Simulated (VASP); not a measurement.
# Cu3Pd (Pm-3m) in VASP: notebook, part 2 of 2

VASP 6.6.1. Earlier steps stand in the parts before.

**3. Electric field gradients, PBE**

INCAR

```
SYSTEM = Cu3Pd
ALGO = Normal
EDIFF = 1E-8
ENCUT = 520
GGA = PE
ISIF = 2
ISMEAR = -1
LASPH = .TRUE.
LCHARG = .FALSE.
LEFG = .TRUE.
LREAL = .FALSE.
LWAVE = .FALSE.
NBANDS = 30
NELM = 100
PREC = Accurate
SIGMA = 0.05
```

KPOINTS

```
k-points
0
G
  9 9 9
  0 0 0
```

POSCAR

```
Cu3Pd
1.0
    3.7220000000      0.0000000000      0.0000000000
    0.0000000000      3.7220000000      0.0000000000
    0.0000000000      0.0000000000      3.7220000000
Cu Pd
3 1
Direct
    0.0000000000      0.5000000000      0.5000000000
    0.5000000000      0.0000000000      0.5000000000
    0.5000000000      0.5000000000      0.0000000000
    0.0000000000      0.0000000000      0.0000000000
```

Potentials or basis: VASP PAW PBE potentials, release 64 (Cu, Pd).

Command:

```
$ cat potpaw_PBE.64/Cu/POTCAR potpaw_PBE.64/Pd/POTCAR > POTCAR
$ mpirun -np 1 vasp_std > vasp.out
```

OUTCAR:

```text
SYSTEM = Cu3Pd
   EDIFF = 1E-8
   ENCUT = 520
   GGA = PE
   ISIF = 2
   ISMEAR = -1
   LASPH = .TRUE.
   LREAL = .FALSE.
   NELM = 100
   PREC = Accurate

 ion  position               nearest neighbor table
   1  0.000  0.500  0.500-   2 2.63   3 2.63   4 2.63   3 2.63   4 2.63   2 2.63   4 2.63   4 2.63
                             2 2.63   3 2.63   3 2.63   2 2.63
   2  0.500  0.000  0.500-   1 2.63   3 2.63   4 2.63   3 2.63   4 2.63   1 2.63   3 2.63   3 2.63
                             1 2.63   4 2.63   4 2.63   1 2.63
   3  0.500  0.500  0.000-   1 2.63   2 2.63   4 2.63   1 2.63   2 2.63   2 2.63   4 2.63   2 2.63
                             1 2.63   4 2.63   1 2.63   4 2.63
   4  0.000  0.000  0.000-   1 2.63   2 2.63   3 2.63   1 2.63   2 2.63   1 2.63   3 2.63   1 2.63
                             2 2.63   3 2.63   2 2.63   3 2.63

  LATTYP: Found a simple cubic cell.
 ALAT       =     3.7220000000

  Lattice vectors:

 A1 = (   3.7220000000,   0.0000000000,   0.0000000000)
 A2 = (   0.0000000000,   3.7220000000,   0.0000000000)
 A3 = (   0.0000000000,   0.0000000000,   3.7220000000)

Analysis of symmetry for initial positions (statically):
=====================================================================
 Subroutine PRICEL returns:
 Original cell was already a primitive cell.

 Routine SETGRP: Setting up the symmetry group for a
 simple cubic supercell.

 Subroutine GETGRP returns: Found 48 space group operations
 (whereof 48 operations were pure point group operations)
 out of a pool of 48 trial point group operations.

The static configuration has the point symmetry O_h .

Analysis of symmetry for dynamics (positions and initial velocities):
=====================================================================
[... 960 lines left out ...]
     30      20.3430      0.00000

 [... further k-points ...]
[... 5 lines left out ...]
  --------------------------------------------------------------------------------------
  -------------------------------------------------------------------------------------
  Total        0.0566224      0.0566224      0.0566224     -0.0000000     -0.0000000     -0.0000000
  in kB        1.7594210      1.7594210      1.7594210     -0.0000000     -0.0000000     -0.0000000
  external PRESSURE =       1.7594210 kB  Pullay stress =       0.0000000 kB

 VOLUME and BASIS-vectors are now :
 -----------------------------------------------------------------------------
  energy-cutoff  :      520.00
  volume of cell :       51.56
      direct lattice vectors                 reciprocal lattice vectors
     3.722000000  0.000000000  0.000000000     0.268672757  0.000000000  0.000000000
     0.000000000  3.722000000  0.000000000     0.000000000  0.268672757  0.000000000
     0.000000000  0.000000000  3.722000000     0.000000000  0.000000000  0.268672757

 POSITION                                       TOTAL-FORCE (eV/Angst)
 -----------------------------------------------------------------------------------
      0.00000      1.86100      1.86100         0.000000      0.000000      0.000000
      1.86100      0.00000      1.86100         0.000000      0.000000      0.000000
      1.86100      1.86100      0.00000         0.000000      0.000000      0.000000
      0.00000      0.00000      0.00000         0.000000      0.000000      0.000000
 -----------------------------------------------------------------------------------
    total drift:                                0.000000      0.000000      0.000000

  FREE ENERGIE OF THE ION-ELECTRON SYSTEM (eV)
  ---------------------------------------------------
  free  energy   TOTEN  =       -16.8140548147 eV

  energy  without entropy=      -16.8013854160  energy(sigma->0) =      -16.80772012

 Electric field gradients (V/A^2)
---------------------------------------------------------------------
 ion       V_xx      V_yy      V_zz      V_xy      V_xz      V_yz
---------------------------------------------------------------------
   1      25.236   -12.618   -12.618    -0.000    -0.000     0.000
   2     -12.618    25.236   -12.618     0.000     0.000    -0.000
   3     -12.618   -12.618    25.236    -0.000    -0.000    -0.000
   4       0.000     0.000    -0.000    -0.000    -0.000    -0.000
---------------------------------------------------------------------

 Electric field gradients after diagonalization (V/A^2)
 (convention: |V_zz| > |V_xx| > |V_yy|)
----------------------------------------------------------------------
 ion       V_xx      V_yy      V_zz     asymmetry (V_yy - V_xx)/ V_zz
----------------------------------------------------------------------
   1     -12.618   -12.618    25.236       0.000
   2     -12.618   -12.618    25.236       0.000
   3     -12.618   -12.618    25.236       0.000
   4       0.000     0.000    -0.000       0.275
----------------------------------------------------------------------

           NMR quadrupolar parameters

 Cq : quadrupolar parameter    Cq=e*Q*V_zz/h
 eta: asymmetry parameters     (V_yy - V_xx)/ V_zz
 Q  : nuclear electric quadrupole moment in mb (millibarn)
----------------------------------------------------------------------
 ion       Cq(MHz)       eta       Q (mb)
----------------------------------------------------------------------
   1       0.061       0.000       1.000
   2       0.061       0.000       1.000
   3       0.061       0.000       1.000
   4      -0.000       0.275       1.000
----------------------------------------------------------------------
```

OSZICAR:

```text
N       E                     dE             d eps       ncg     rms          rms(c)
DAV:   1     0.342041524986E+03    0.34204E+03   -0.18719E+04  2204   0.226E+03
DAV:   2     0.110046570107E+02   -0.33104E+03   -0.31367E+03  2124   0.393E+02
DAV:   3    -0.191457283920E+02   -0.30150E+02   -0.28481E+02  2340   0.152E+02
DAV:   4    -0.199807582212E+02   -0.83503E+00   -0.83312E+00  3066   0.304E+01
[... 10 lines left out ...]
DAV:  15    -0.168140550271E+02    0.48786E-06   -0.70445E-06  2782   0.348E-02    0.148E-03
DAV:  16    -0.168140549849E+02    0.42135E-07   -0.17032E-07  2666   0.498E-03    0.112E-03
DAV:  17    -0.168140548376E+02    0.14730E-06   -0.33684E-08  1902   0.457E-03    0.270E-04
DAV:  18    -0.168140548172E+02    0.20412E-07   -0.18963E-09  1278   0.952E-04    0.794E-05
DAV:  19    -0.168140548147E+02    0.25275E-08   -0.14005E-09  1212   0.455E-04
   1 F= -.16814055E+02 E0= -.16807720E+02  d E =-.126694E-01
```

stdout:

```text
POSCAR found type information on POSCAR CuPd
 POSCAR found :  2 types and       4 ions
 scaLAPACK will be used
 LDA part: xc-table for (Slater+PW92), standard interpolation
 POSCAR, INCAR and KPOINTS ok, starting setup
 FFT: planning ... GRIDC
 FFT: planning ... GRID_SOFT
 FFT: planning ... GRID
 WAVECAR not read
 entering main loop
ion   1

ion   2

ion   3

ion   4
```

Run time: 28 s. Hardware: 1 thread of Intel Xeon 6975P-C (Granite Rapids), shared host; peak memory 0.18 GiB.

Results:

```yaml
Free_energy: -16.8141 eV
Pressure: 0.2 GPa
Band_gap_on_the_k_mesh: none (metal or under the smearing width)
```

Electric field gradients, principal values (V/Å²):
```tsv
atom	Vxx	Vyy	Vzz
1 Cu	-12.618	-12.618	25.236
2 Cu	-12.618	-12.618	25.236
3 Cu	-12.618	-12.618	25.236
4 Pd	0.000	0.000	0.000
```
